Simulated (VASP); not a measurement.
# Zone-centre spectra of BN, part 5 of 6

Wanted: which zone-centre modes of BN show in Raman and infrared light. The cell has space group P6_3/mmc. The start is a cell from a database of measured crystal structures.

VASP 6.6.1, plane waves and PAW; the level of theory is named at each step.

So far. Step 6 (Dielectric tensor along a mode, mode (cm-1) 1341.99 …): Between the two moves along the mode at 1342 cm⁻¹ the tensors differ most in xx: forward less backward gives -0.1189. The relaxed cell has a = 2.513, c = 7.670 Å (conventional setting).

The database entry behind the starting cell differs from later determinations by our own check (about 0.3 % short, minor phase), so it need not match the best structure at ambient conditions.

### 7. Dielectric tensor along a mode, mode (cm-1) 801.36, amplitude 0.05

Level of this step: PBE, displaced atoms; plane waves and PAW (N, B) (VASP).

The same response, for the next move.

File INCAR:

```
SYSTEM = BN
PREC = Accurate
ENCUT = 520
EDIFF = 1E-08
NELM = 100
ISMEAR = 0
SIGMA = 0.01
LREAL = .FALSE.
ALGO = Normal
GGA = PE
NBANDS = 14
LWAVE = .FALSE.
LCHARG = .FALSE.
KPAR = 2
LEPSILON = .TRUE.
```

File POSCAR:

```
BN
1.0
    2.5127266371      0.0000000000      0.0000000000
   -1.2563633186      2.1760851006      0.0000000000
    0.0000000000      0.0000000000      7.6695127631
N B
2 2
Direct
    0.6666666667      0.3333333333      0.2491858535
    0.3333333333      0.6666666667      0.7508141465
    0.6666666667      0.3333333333      0.7489478712
    0.3333333333      0.6666666667      0.2510521288
```

File KPOINTS:

```
Automatic mesh
0
Gamma
10 10 3
0 0 0
```

Potentials, in the order of the species: N and B (PBE family, release 64).

Run with:

```console
$ mpirun -np 2 vasp_std
```

The program printed:

```text
[... set-up lines as in an earlier step ...]
 entering main loop
       N       E                     dE             d eps       ncg     rms          rms(c)
DAV:   1     0.639236727538E+02    0.63924E+02   -0.81075E+03  1016   0.104E+03
DAV:   2    -0.342597337115E+02   -0.98183E+02   -0.89061E+02  1436   0.239E+02
DAV:   3    -0.388052852670E+02   -0.45456E+01   -0.45154E+01  1338   0.534E+01
DAV:   4    -0.388513002117E+02   -0.46015E-01   -0.46005E-01  1218   0.588E+00
[...]
DAV:  13    -0.351937907950E+02   -0.25510E-06   -0.14377E-06  1320   0.953E-03    0.106E-03
DAV:  14    -0.351937909411E+02   -0.14611E-06   -0.21871E-07  1056   0.371E-03    0.344E-04
DAV:  15    -0.351937909416E+02   -0.42519E-09   -0.28341E-09  1026   0.516E-04
   1 F= -.35193791E+02 E0= -.35193791E+02  d E =-.297220E-65
 Linear response reoptimize wavefunctions to high precision
DAV:   1    -0.351937909391E+02    0.24138E-08   -0.69500E-10   810   0.248E-04
DAV:   2    -0.351937909392E+02   -0.27285E-10   -0.68337E-11   660   0.881E-05
 Linear response G [H, r] |phi>, progress :
  Direction:   1
[...]
RMM:   9    -0.406890098772E+00   -0.24857E-05    0.30684E-09  4140   0.379E-04    0.474E-05
RMM:  10    -0.406890994358E+00   -0.89559E-06    0.16411E-07  3960   0.144E-04    0.793E-06
 change of polarisation eV/A/(eV/A) component  2 :     0.036     0.763    -0.000
 dielectric tensor                  component  2 :     0.155     4.291    -0.000
 Linear response to external field, progress :
  Direction:   3
       N       E                     dE             d eps       ncg     rms          rms(c)
RMM:   1    -0.180338846371E+00   -0.18034E+00   -0.32479E-01  1993   0.227E+00
RMM:   2    -0.183053457756E+00   -0.27146E-02   -0.27109E-03  1675   0.386E-01    0.674E-01
RMM:   3    -0.149564203757E+00    0.33489E-01   -0.27846E-02  1539   0.980E-01    0.330E-01
RMM:   4    -0.150265697629E+00   -0.70149E-03   -0.23151E-02  1642   0.906E-01    0.114E-01
[...]
RMM:  11    -0.157620383332E+00    0.22159E-05   -0.56200E-08  1863   0.277E-04    0.339E-05
RMM:  12    -0.157620677194E+00   -0.29386E-06    0.82957E-08  1502   0.777E-05    0.154E-05
RMM:  13    -0.157620548613E+00    0.12858E-06    0.81087E-08  1093   0.502E-05    0.217E-06
 change of polarisation eV/A/(eV/A) component  3 :    -0.005    -0.010     0.277
 dielectric tensor                  component  3 :    -0.021    -0.041     2.195
 Born effective charges drift removed
```

Elapsed: 2.1 min, on 2 MPI ranks of AMD EPYC 7R13 (Zen 3), shared host; peak memory 0.46 GiB; 3.6 min of CPU time.

From OUTCAR (step 7):

```text
  Total        0.0094819      0.0094819      0.0647332     -0.0000000     -0.0000000     -0.0000000
  in kB        0.3622563      0.3622563      2.4731388     -0.0000000     -0.0000000     -0.0000000
  external PRESSURE =       1.0658838 kB  Pullay stress =       0.0000000 kB

 POSITION                                       TOTAL-FORCE (eV/Angst)
 -----------------------------------------------------------------------------------
      1.25636      0.72536      1.91113        -0.000000      0.000000      0.206504
     -0.00000      1.45072      5.75838         0.000000     -0.000000     -0.206504
      1.25636      0.72536      5.74407        -0.000000      0.000000      0.205998
     -0.00000      1.45072      1.92545         0.000000     -0.000000     -0.205998
 -----------------------------------------------------------------------------------
    total drift:                                0.000000     -0.000000      0.000000

 MACROSCOPIC STATIC DIELECTRIC TENSOR (including local field effects in DFT)
 ------------------------------------------------------
           4.290648    -0.000000    -0.000000
          -0.000000     4.290648     0.000000
          -0.000000     0.000000     2.195075
 ------------------------------------------------------

[... 1 part as in an earlier step ...]

[... 1 further part left out ...]
```

### 8. Dielectric tensor along a mode, mode (cm-1) 801.36, amplitude -0.05

The same response, for the next move.

INCAR is that of step 7.

File POSCAR:

```
BN
1.0
    2.5127266371      0.0000000000      0.0000000000
   -1.2563633186      2.1760851006      0.0000000000
    0.0000000000      0.0000000000      7.6695127631
N B
2 2
Direct
    0.6666666667      0.3333333333      0.2508141465
    0.3333333333      0.6666666667      0.7491858535
    0.6666666667      0.3333333333      0.7510521288
    0.3333333333      0.6666666667      0.2489478712
```

KPOINTS is that of step 7.

Run with:

```console
$ mpirun -np 2 vasp_std
```

The program printed:

```text
[... set-up lines as in an earlier step ...]
 entering main loop
       N       E                     dE             d eps       ncg     rms          rms(c)
DAV:   1     0.639560070596E+02    0.63956E+02   -0.81070E+03  1016   0.104E+03
DAV:   2    -0.342556084679E+02   -0.98212E+02   -0.89079E+02  1436   0.239E+02
DAV:   3    -0.388052834595E+02   -0.45497E+01   -0.45199E+01  1344   0.534E+01
DAV:   4    -0.388512981945E+02   -0.46015E-01   -0.46005E-01  1212   0.588E+00
[...]
DAV:  13    -0.351937907932E+02   -0.25947E-06   -0.14329E-06  1314   0.960E-03    0.103E-03
DAV:  14    -0.351937909408E+02   -0.14760E-06   -0.20887E-07  1074   0.363E-03    0.334E-04
DAV:  15    -0.351937909415E+02   -0.66484E-09   -0.28819E-09  1008   0.510E-04
   1 F= -.35193791E+02 E0= -.35193791E+02  d E =-.297082E-65
 Linear response reoptimize wavefunctions to high precision
DAV:   1    -0.351937909393E+02    0.21728E-08   -0.56913E-10   828   0.237E-04
DAV:   2    -0.351937909393E+02   -0.16371E-10   -0.57099E-11   648   0.773E-05
 Linear response G [H, r] |phi>, progress :
  Direction:   1
[...]
RMM:   9    -0.406890180218E+00   -0.25123E-05   -0.21896E-07  4149   0.389E-04    0.475E-05
RMM:  10    -0.406891045609E+00   -0.86539E-06    0.35192E-07  3965   0.157E-04    0.799E-06
 change of polarisation eV/A/(eV/A) component  2 :     0.036     0.763     0.000
 dielectric tensor                  component  2 :     0.155     4.291     0.000
 Linear response to external field, progress :
  Direction:   3
       N       E                     dE             d eps       ncg     rms          rms(c)
RMM:   1    -0.180338844898E+00   -0.18034E+00   -0.32479E-01  1993   0.227E+00
RMM:   2    -0.183053455360E+00   -0.27146E-02   -0.27110E-03  1676   0.386E-01    0.674E-01
RMM:   3    -0.149564299021E+00    0.33489E-01   -0.27846E-02  1540   0.980E-01    0.330E-01
RMM:   4    -0.150265425319E+00   -0.70113E-03   -0.23147E-02  1642   0.906E-01    0.114E-01
[...]
RMM:  11    -0.157620356111E+00    0.22151E-05   -0.30451E-08  1868   0.277E-04    0.339E-05
RMM:  12    -0.157620673042E+00   -0.31693E-06    0.11224E-07  1492   0.774E-05    0.154E-05
RMM:  13    -0.157620538152E+00    0.13489E-06    0.10469E-07  1101   0.498E-05    0.216E-06
 change of polarisation eV/A/(eV/A) component  3 :    -0.001    -0.010     0.277
 dielectric tensor                  component  3 :    -0.004    -0.041     2.195
 Born effective charges drift removed
```

Elapsed: 2 min, on 2 MPI ranks; peak memory 0.46 GiB; 3.5 min of CPU time.

OUTCAR, selected parts (step 8):

```text
  Total        0.0094942      0.0094942      0.0647654     -0.0000000      0.0000000      0.0000000
  in kB        0.3627281      0.3627281      2.4743692     -0.0000000      0.0000000      0.0000000
  external PRESSURE =       1.0666085 kB  Pullay stress =       0.0000000 kB

 POSITION                                       TOTAL-FORCE (eV/Angst)
 -----------------------------------------------------------------------------------
      1.25636      0.72536      1.92362         0.000000      0.000000     -0.206505
     -0.00000      1.45072      5.74589        -0.000000      0.000000      0.206505
      1.25636      0.72536      5.76020        -0.000000      0.000000     -0.205998
     -0.00000      1.45072      1.90931         0.000000     -0.000000      0.205998
 -----------------------------------------------------------------------------------
    total drift:                                0.000000     -0.000000     -0.000000

 MACROSCOPIC STATIC DIELECTRIC TENSOR (including local field effects in DFT)
 ------------------------------------------------------
           4.290648    -0.000000    -0.000000
          -0.000000     4.290648     0.000000
           0.000000    -0.000000     2.195075
 ------------------------------------------------------

[... 2 parts as in an earlier step ...]
```

Electronic dielectric tensor with local fields:

```
4.29 0.00 0.00
0.00 4.29 0.00
0.00 0.00 2.20
```

The two moves along the mode at 801 cm⁻¹ give the same tensor, so the mode is Raman silent.

### 9. Dielectric tensor along a mode, mode (cm-1) 52.87, amplitude 0.05

The same response, for the next move.

INCAR is that of step 8.

File POSCAR:

```
BN
1.0
    2.5127266371      0.0000000000      0.0000000000
   -1.2563633186      2.1760851006      0.0000000000
    0.0000000000      0.0000000000      7.6695127631
N B
2 2
Direct
    0.6666666667      0.3333333333      0.2509242920
    0.3333333333      0.6666666667      0.7490757080
    0.6666666667      0.3333333333      0.7490732506
    0.3333333333      0.6666666667      0.2509267494
```

KPOINTS is that of step 8.

Run with:

```console
$ mpirun -np 2 vasp_std
```

The program printed:

```text
[... set-up lines as in an earlier step ...]
 entering main loop
       N       E                     dE             d eps       ncg     rms          rms(c)
DAV:   1     0.639837322190E+02    0.63984E+02   -0.81076E+03  1016   0.104E+03
DAV:   2    -0.343196202766E+02   -0.98303E+02   -0.89174E+02  1450   0.239E+02
DAV:   3    -0.388096325212E+02   -0.44900E+01   -0.44612E+01  1338   0.530E+01
DAV:   4    -0.388543857372E+02   -0.44753E-01   -0.44744E-01  1218   0.581E+00
[...]
DAV:  13    -0.351967296335E+02   -0.24915E-06   -0.15258E-06  1332   0.973E-03    0.106E-03
DAV:  14    -0.351967297789E+02   -0.14543E-06   -0.22273E-07  1050   0.374E-03    0.368E-04
DAV:  15    -0.351967297785E+02    0.40313E-09   -0.25262E-09  1026   0.492E-04
   1 F= -.35196730E+02 E0= -.35196730E+02  d E =-.358383E-63
 Linear response reoptimize wavefunctions to high precision
DAV:   1    -0.351967297755E+02    0.30161E-08   -0.96340E-10   798   0.275E-04
DAV:   2    -0.351967297755E+02    0.15916E-10   -0.94354E-11   648   0.108E-04
 Linear response G [H, r] |phi>, progress :
  Direction:   1
[...]
RMM:   9    -0.406749782104E+00   -0.26640E-05   -0.66539E-08  4109   0.381E-04    0.457E-05
RMM:  10    -0.406750578087E+00   -0.79598E-06    0.13815E-08  3918   0.135E-04    0.794E-06
 change of polarisation eV/A/(eV/A) component  2 :     0.036     0.762    -0.000
 dielectric tensor                  component  2 :     0.155     4.290    -0.000
 Linear response to external field, progress :
  Direction:   3
       N       E                     dE             d eps       ncg     rms          rms(c)
RMM:   1    -0.180201478967E+00   -0.18020E+00   -0.32400E-01  1993   0.226E+00
RMM:   2    -0.182885911864E+00   -0.26844E-02   -0.27067E-03  1674   0.385E-01    0.672E-01
RMM:   3    -0.149522999983E+00    0.33363E-01   -0.28019E-02  1520   0.976E-01    0.330E-01
RMM:   4    -0.150384996654E+00   -0.86200E-03   -0.24859E-02  1613   0.910E-01    0.114E-01
[...]
RMM:  11    -0.157533816797E+00   -0.12116E-05    0.19502E-09  1700   0.166E-04    0.199E-05
RMM:  12    -0.157533454016E+00    0.36278E-06    0.46444E-09  1179   0.505E-05    0.145E-05
RMM:  13    -0.157533252767E+00    0.20125E-06   -0.69587E-12  1179   0.585E-05    0.458E-06
 change of polarisation eV/A/(eV/A) component  3 :    -0.003    -0.010     0.277
 dielectric tensor                  component  3 :    -0.012    -0.041     2.194
 Born effective charges drift removed
```

It took 2 min on 2 MPI ranks; peak memory 0.46 GiB.

OUTCAR, selected parts (step 9):

```text
  Total        0.0108043      0.0108043      0.0708862     -0.0000000      0.0000000     -0.0000000
  in kB        0.4127812      0.4127812      2.7082167     -0.0000000      0.0000000     -0.0000000
  external PRESSURE =       1.1779263 kB  Pullay stress =       0.0000000 kB

 POSITION                                       TOTAL-FORCE (eV/Angst)
 -----------------------------------------------------------------------------------
      1.25636      0.72536      1.92447         0.000000      0.000000     -0.000990
     -0.00000      1.45072      5.74505         0.000000     -0.000000      0.000990
      1.25636      0.72536      5.74503         0.000000      0.000000      0.000816
     -0.00000      1.45072      1.92449        -0.000000      0.000000     -0.000816
 -----------------------------------------------------------------------------------
    total drift:                                0.000000     -0.000000      0.000000

 MACROSCOPIC STATIC DIELECTRIC TENSOR (including local field effects in DFT)
 ------------------------------------------------------
           4.289524    -0.000000    -0.000000
          -0.000000     4.289524    -0.000000
          -0.000000     0.000000     2.194427
 ------------------------------------------------------

[... 2 parts as in an earlier step ...]
```

Electronic dielectric tensor with local fields:

```
4.29 0.00 0.00
0.00 4.29 0.00
0.00 0.00 2.19
```

The principal values of the electronic dielectric tensor with local fields are 2.19, 4.29 and 4.29.

### 10. Dielectric tensor along a mode, mode (cm-1) 52.87, amplitude -0.05

The same response, for the next move.

INCAR is that of step 9.

File POSCAR:

```
BN
1.0
    2.5127266371      0.0000000000      0.0000000000
   -1.2563633186      2.1760851006      0.0000000000
    0.0000000000      0.0000000000      7.6695127631
N B
2 2
Direct
    0.6666666667      0.3333333333      0.2490757080
    0.3333333333      0.6666666667      0.7509242920
    0.6666666667      0.3333333333      0.7509267494
    0.3333333333      0.6666666667      0.2490732506
```

KPOINTS is that of step 9.

Run with:

```console
$ mpirun -np 2 vasp_std
```

The program printed:

```text
[... set-up lines as in an earlier step ...]
 entering main loop
       N       E                     dE             d eps       ncg     rms          rms(c)
DAV:   1     0.639041066300E+02    0.63904E+02   -0.81071E+03  1016   0.104E+03
DAV:   2    -0.342605324144E+02   -0.98165E+02   -0.89057E+02  1442   0.239E+02
DAV:   3    -0.388086252214E+02   -0.45481E+01   -0.45188E+01  1332   0.534E+01
DAV:   4    -0.388543712682E+02   -0.45746E-01   -0.45737E-01  1224   0.586E+00
[...]
DAV:  13    -0.351967296333E+02   -0.25095E-06   -0.15306E-06  1320   0.976E-03    0.106E-03
DAV:  14    -0.351967297788E+02   -0.14550E-06   -0.22106E-07  1062   0.373E-03    0.370E-04
DAV:  15    -0.351967297785E+02    0.36744E-09   -0.25553E-09  1032   0.494E-04
   1 F= -.35196730E+02 E0= -.35196730E+02  d E =-.358475E-63
 Linear response reoptimize wavefunctions to high precision
DAV:   1    -0.351967297754E+02    0.30268E-08   -0.97847E-10   804   0.278E-04
DAV:   2    -0.351967297755E+02   -0.43201E-10   -0.93447E-11   642   0.109E-04
 Linear response G [H, r] |phi>, progress :
  Direction:   1
[...]
RMM:   9    -0.406749749625E+00   -0.26727E-05   -0.58234E-07  4118   0.384E-04    0.456E-05
RMM:  10    -0.406750537917E+00   -0.78829E-06   -0.42939E-07  3916   0.138E-04    0.794E-06
 change of polarisation eV/A/(eV/A) component  2 :     0.036     0.762    -0.000
 dielectric tensor                  component  2 :     0.155     4.290    -0.000
 Linear response to external field, progress :
  Direction:   3
       N       E                     dE             d eps       ncg     rms          rms(c)
RMM:   1    -0.180201494644E+00   -0.18020E+00   -0.32400E-01  1994   0.226E+00
RMM:   2    -0.182885922321E+00   -0.26844E-02   -0.27071E-03  1670   0.385E-01    0.672E-01
RMM:   3    -0.149523134758E+00    0.33363E-01   -0.28019E-02  1521   0.976E-01    0.330E-01
RMM:   4    -0.150385149498E+00   -0.86201E-03   -0.24859E-02  1611   0.910E-01    0.114E-01
[...]
RMM:  11    -0.157533787503E+00   -0.12399E-05    0.77797E-09  1713   0.164E-04    0.196E-05
RMM:  12    -0.157533416512E+00    0.37099E-06    0.37261E-09  1175   0.508E-05    0.143E-05
RMM:  13    -0.157533257872E+00    0.15864E-06    0.19628E-09  1175   0.590E-05    0.422E-06
 change of polarisation eV/A/(eV/A) component  3 :    -0.003    -0.010     0.277
 dielectric tensor                  component  3 :    -0.013    -0.041     2.194
 Born effective charges drift removed
```

It took 2 min on 2 MPI ranks; peak memory 0.47 GiB; 3.5 min of CPU time.

From OUTCAR (step 10):

```text
  Total        0.0108035      0.0108035      0.0708858     -0.0000000      0.0000000     -0.0000000
  in kB        0.4127502      0.4127502      2.7082019     -0.0000000      0.0000000     -0.0000000
  external PRESSURE =       1.1779008 kB  Pullay stress =       0.0000000 kB

 POSITION                                       TOTAL-FORCE (eV/Angst)
 -----------------------------------------------------------------------------------
      1.25636      0.72536      1.91029        -0.000000      0.000000      0.000990
     -0.00000      1.45072      5.75922         0.000000     -0.000000     -0.000990
      1.25636      0.72536      5.75924         0.000000     -0.000000     -0.000816
     -0.00000      1.45072      1.91027        -0.000000      0.000000      0.000816
 -----------------------------------------------------------------------------------
    total drift:                               -0.000000      0.000000      0.000000

 MACROSCOPIC STATIC DIELECTRIC TENSOR (including local field effects in DFT)
 ------------------------------------------------------
           4.289523    -0.000000    -0.000000
          -0.000000     4.289523     0.000000
          -0.000000    -0.000000     2.194427
 ------------------------------------------------------

[... 2 parts as in an earlier step ...]
```

The two moves along the mode at 53 cm⁻¹ give the same tensor, so the mode is Raman silent.

[end of part 5 of 6]

[Lines on the potential files, build, host, timing and source positions are cut from VASP's logs without a mark.]

[Logs are printed without paths, hosts, clocks, repeated set-up lines and the standing remarks that a program may print on its own settings, such as how far it seeks lower states.]

[Hosts, paths, dates, database ids (printed as entryN), source tags and the programs' standing remarks are cut or masked in the printed files.]
